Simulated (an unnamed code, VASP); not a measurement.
## Cross-check of Sn between VASP and the unnamed code

Aim: how closely do two programs agree when they are given the same cell, functional and k mesh? The structure shown is the end of the unnamed-code relaxation below.

Main program and level: unnamed code; plane waves, with VASP 6.6.1 beside it; PBEsol.

**1. The structure**

It takes space group Fd-3m (No. 227, cubic). The conventional cell has a = 6.314 Å, b = 6.314 Å, c = 6.314 Å, α = 90.00°, β = 90.00°, γ = 90.00°. Sn has 4 Sn at 2.73 Å nearest. That group holds within 0.01 Å; judged at 0.001 Å it is R-3m (No. 166).

**2. The unnamed code: relaxation, PBEsol**

The unnamed code runs on its PAW soft_1 files.

This run makes the geometry at which the two programs are then compared.

input.yaml

```yaml
crystal:
  lattice:
    - [-0.0012676404, 3.1561952839, 3.1561952839]
    - [3.1561952839, -0.0012676404, 3.1561952839]
    - [3.1561952839, 3.1561952839, -0.0012676404]
  atoms:
    - { symbol: Sn, position: [0.4999342612, 0.4999342612, 0.4999342612] }
    - { symbol: Sn, position: [0.7500657388, 0.7500657388, 0.7500657388] }
kpoints:
  mp_grid: { grid: [12, 12, 12], shift: [0.5, 0.5, 0.5] }
hamiltonian:
  xc: pbesol
  pseudopotentials: { kind: paw, paw: { folder: soft_1 }, xc_functional: pbe }
scf:
  occupations: { method: gaussian, width: 0.015 }
output:
  forces: true
  stress: true
  eigenvalues: true
relax:
  adjacent_minimum: "off"
  f_tol: 0.001
  max_steps: 60
  cell: { stress_tol: 0.01, fix: [volume] }
```

The run is started by

```
> dft run input.yaml --threads 4 --pin off --max-ram 10240MiB --backend cpu --events-out ev --progress --plain --runs-dir out
```

Numbers of over 12 decimals in the logs are rounded to 6 here.

The log of the run:

```text
Engine: dft, aarch64-unknown-linux-gnu
Pseudopotentials: kind: paw
Pseudopotential: Sn, paw, valence charge 14, recommended cutoff 420 eV (normal), soft_1/Sn.paw
Functional definition: PBEsol
  exchange = pbesol_x
  correlation = pbesol_c
Crystal: 2 atoms, lattice volume = 62.919 Å³
Basis set: ecut = 420 eV, 1243 PW (Γ), exchange–correlation on 60×60×60 points (8 copies of the dense FFT grid, shifted against one another)
Bands: 18, of which v1, the nominal top of the filled ones, is band 14 counted from 1 (13 counted from 0)
Symmetry: 12 space group operations
Space group: R-3m (ITA 166), of the structure as read, at distance tolerance 4.0e-5 Å
k-points: 182 of 1728
Non-local potential: Sn, projectors of the file, l = 0: 2, l = 1: 2, l = 2: 2, l = 3: 1
PAW form: soft (Blöchl's): semilocal exchange-correlation on the pseudo side does not see the compensation charge
PAW frozen core: Sn, regenerated for the run's functional, and the local potential with it (the file was generated under x = pbe(κ = 0.804, μ = 0.219515), c = pbe(β = 0.066725))
PAW one-centre angular grid: Sn, 590 points (default); XC on 64 Gauss nodes
Initial density: superposition of atomic densities (chi_scale 0.1, normalization cell)
Initial wavefunctions: pseudopotential atomic-orbital guess
Functional: x = pbesol(κ = 0.804, μ = 0.123457), c = pbesol(β = 0.046)
SCF iter   1: F=—  HF=-11899.615275 eV  |F-HF|=—  |Δ(HF+E_count)|=         —  Δρ=2.45e-2  dr2=3.81e-1  ethr=3.10e-3  ⟨swp⟩=6.0  Hψ=18218  notcnv=0
preconditioner: auto → none  [insulator: Δε(μ)=0.158 eV  Ē_g=20.283 eV  σ=0.015 eV  W_gap=1.00  n_scr=14 (ndim 8)  ℏωp=24.8 eV  f_vac=0.000  D(μ)=0.00/eV (n_scr^D=0)  ε∞_Penn≈2.5]
SCF iter   2: F=—  HF=-11899.542826 eV  |F-HF|=—  |Δ(HF+E_count)|=   7.24e-2  Δρ=1.10e-2  dr2=6.95e-2  ethr=1.36e-3  ⟨swp⟩=2.0  Hψ=5450  notcnv=0
SCF iter   3: F=—  HF=-11899.535159 eV  |F-HF|=—  |Δ(HF+E_count)|=   7.67e-3  Δρ=1.02e-3  dr2=4.68e-4  ethr=2.48e-4  ⟨swp⟩=2.1  Hψ=4709  notcnv=0
SCF iter   4: F=—  HF=-11899.535341 eV  |F-HF|=—  |Δ(HF+E_count)|=   1.81e-4  Δρ=4.60e-4  dr2=5.49e-5  ethr=1.67e-6  ⟨swp⟩=2.1  Hψ=6567  notcnv=0
SCF iter   5: F=—  HF=-11899.535343 eV  |F-HF|=—  |Δ(HF+E_count)|=   1.89e-6  Δρ=1.13e-4  dr2=3.18e-6  ethr=1.96e-7  ⟨swp⟩=2.0  Hψ=5728  notcnv=0
SCF iter   6: F=—  HF=-11899.535344 eV  |F-HF|=—  |Δ(HF+E_count)|=   1.42e-6  Δρ=2.00e-5  dr2=1.26e-7  ethr=1.14e-8  ⟨swp⟩=2.8  Hψ=5557  notcnv=0
SCF iter   7: F=-11899.535344 eV  HF=-11899.535344 eV  |F-HF|=4.13e-10  |Δ(HF+E_count)|=   5.32e-8  Δρ=2.23e-6  dr2=1.70e-9  ethr=3.57e-10  ⟨swp⟩=5.0  Hψ=10397  notcnv=0
SCF 1 converged in 7 iterations: F = -11899.535344 eV  dr2 = 1.70e-9
  greatest PAW one-centre occupation: 0.991 electrons in one spin orbital (limit 2), on the Sn atom at site 1 (counted from 0), in its partial waves of l = 2
relax step   1: F+E_penalty+E_count = -11899.53534417 eV  Δ(F+E_penalty+E_count) = +0.000e0 eV  max|allowed force component| = 3.865e-4 eV/Å  Δτ_max = 0.0000 Å  P = +5.664 GPa  Ω = 62.919 Å³  fix = [volume]  reactions: volume +5.664 GPa  (7 SCF iters, dr2 threshold 1.00e-7 eV, accepted)
Initial density: handed on by an earlier stage of this run
Initial wavefunctions: pseudopotential atomic-orbital guess (no wavefunctions were taken with the density)
iter 1 solved again at ethr=2.78e-7 eV; its pass at ethr=3.10e-3 eV (dr2=7.79e-5 eV) is discarded
SCF iter   1: F=—  HF=-11899.535344 eV  |F-HF|=—  |Δ(HF+E_count)|=         —  Δρ=2.20e-6  dr2=1.65e-9  ethr=2.78e-7  ⟨swp⟩=3.6  Hψ=27597  notcnv=0
eigensolver tolerance schedule: the retry pair's looser diagonalisation over-reported the residual by 47287.20 of it (diagonalisation noise at an unbounded share of the residual, at the tolerance the schedule requests for it); recorded, not acted on — ethr = c·dr2/N_el stays at c = 1.0e-1
preconditioner: auto → none  [insulator: Δε(μ)=0.071 eV  Ē_g=20.401 eV  σ=0.015 eV  W_gap=1.00  n_scr=14 (ndim 8)  ℏωp=24.8 eV  f_vac=0.058  D(μ)=0.00/eV (n_scr^D=0)  ε∞_Penn≈2.5]
SCF iter   2: F=—  HF=-11899.535344 eV  |F-HF|=—  |Δ(HF+E_count)|=   4.47e-7  Δρ=1.09e-6  dr2=3.69e-10  ethr=5.88e-12  ⟨swp⟩=3.3  Hψ=7238  notcnv=0
SCF iter   3: F=—  HF=-11899.535344 eV  |F-HF|=—  |Δ(HF+E_count)|=  2.75e-10  Δρ=2.31e-7  dr2=3.44e-11  ethr=1.32e-12  ⟨swp⟩=2.1  Hψ=4272  notcnv=0
SCF iter   4: F=-11899.535344 eV  HF=-11899.535344 eV  |F-HF|=3.64e-12  |Δ(HF+E_count)|=  1.82e-12  Δρ=2.55e-8  dr2=3.31e-13  ethr=1.00e-12  ⟨swp⟩=4.7  Hψ=16188  notcnv=0
SCF 2 converged in 4 iterations: F = -11899.535344 eV  dr2 = 3.31e-13
relax step   2: F+E_penalty+E_count = -11899.53534417 eV  Δ(F+E_penalty+E_count) = -3.765e-10 eV  max|allowed force component| = 3.888e-4 eV/Å  Δτ_max = 0.0000 Å  P = +5.664 GPa  Ω = 62.919 Å³  fix = [volume]  reactions: volume +5.664 GPa  stress off target by 5.10e-3 GPa on what of the cell is left free  SCF on the basis re-selected at this cell (its energy is not comparable with the rows above)  (4 SCF iters)
basis re-selected at this cell: Δ(F+E_penalty+E_count) = -3.765e-10 eV, ΔP = -0.000 GPa vs the last step (what re-selecting the basis moved, of the pressure what is left beyond the Pulay correction that the steps carried, after the strain that the cell walked since its last selection, with what the two solves' SCF thresholds leave and, on support functions, any second-order correction that the steps lacked; it is no  [...]
SCF converged after 4 iterations
Free energy (F): -11899.535344 eV
Harris-Foulkes:  -11899.535344 eV  (|F-HF|=3.64e-12)
Internal energy: -11899.535344 eV  (E = F + TS)
E sigma→0 (E₀):  -11899.535344 eV
Entropy (-TS):   -0.000000 eV (-0.000 meV/atom)
Fermi energy:    8.908688 eV
--- Per-component energies (eV) ---
  E_band       = -223.915062
  E_kinetic    = 339.863810
  E_local      = -2519.117713  (includes V_loc(G=0)·N_el)
  E_nonlocal   = 294.356790
  E_hartree    = 1236.212528
  E_xc         = -250.322864
  E_vxc        = -162.133364  (∫ρ·V_xc dr)
  E_paw        = -8593.092132  (= ΣΔE_a)
  E_vpaw       = -649.310227  (= ΣTr[D̂ρ^β])
  E_aug_tail   = 0.000580  (compensation charges beyond the density's cutoff)
  E_ewald      = -2408.006023
  E_core_change = 0.569679  (= ΣΔE_core)
  E_smearing   = -0.000000  (= −TS)
  E_closure    = 0.000000  (closes the sum)
  Σ components = -11899.535344   (vs F -11899.535344, Δ=0.00e0)
--- Forces (eV/Å), atoms counted from 1 ---
  atom   1  Sn     0.00038881     0.00038881     0.00038881
  atom   2  Sn    -0.00038881    -0.00038881    -0.00038881
  max |Σ_I F_I| component: 9.22e-18 eV/Å
--- Stress (GPa, compression-positive) ---
        5.664281       0.002550       0.002550
        0.002550       5.664281       0.002550
        0.002550       0.002550       5.664281
  P = ⅓ Tr σ = 5.6643 GPa (56.643 kbar)
--- Band table (eV; the first three rows and the last of 182) ---
  k-point 0: bands = [... 10 lower, -2.3657, 8.1724, 8.8721, 8.8721, 9.3355, 11.0385, 11.0385, 11.0668]
  k-point 1: bands = [... 10 lower, -2.2678, 7.1454, 8.4228, 8.7968, 9.7904, 11.1409, 11.2379, 11.7194]
  k-point 2: bands = [... 10 lower, -2.0268, 5.7774, 8.0120, 8.4872, 9.7211, 11.5157, 11.7618, 12.6859]
  k-point 181: bands = [... 10 lower, -0.5172, 2.1849, 6.8881, 7.4746, 9.5790, 11.9249, 12.2867, 14.6723]
--- Relaxed structure (1 steps of the walk, 1 accepted, 1 SCFs on fresh bases) ---
  F+E_penalty+E_count = -11899.53534417 eV   max|allowed force component| = 3.888e-4 eV/Å   (the final SCF, on the basis selected at the relaxed cell)
  cell:  # Å, volume = 62.9192 Å³
    - [-0.0012676404, 3.1561952839, 3.1561952839]
    - [3.1561952839, -0.0012676404, 3.1561952839]
    - [3.1561952839, 3.1561952839, -0.0012676404]
  atoms:
    - { symbol: Sn, position: [0.499934, 0.499934, 0.499934] }
    - { symbol: Sn, position: [0.750066, 0.750066, 0.750066] }
```

Wall time 5.7 s (4 threads of Arm Neoverse V2, shared host); peak memory 0.47 GiB.

(Part 1 of 5 ends here.)

[Lines on the potential files, build, host, timing and source positions are cut from VASP's logs without a mark.]

[Logs are printed without paths, hosts, clocks, repeated set-up lines and the standing remarks that a program may print on its own settings, such as how far it seeks lower states.]

[Hosts, paths, dates, database ids (printed as entryN), source tags and the programs' standing remarks are cut or masked in the printed files.]

[VASP runs that did not converge can be left out without a line of their own.]
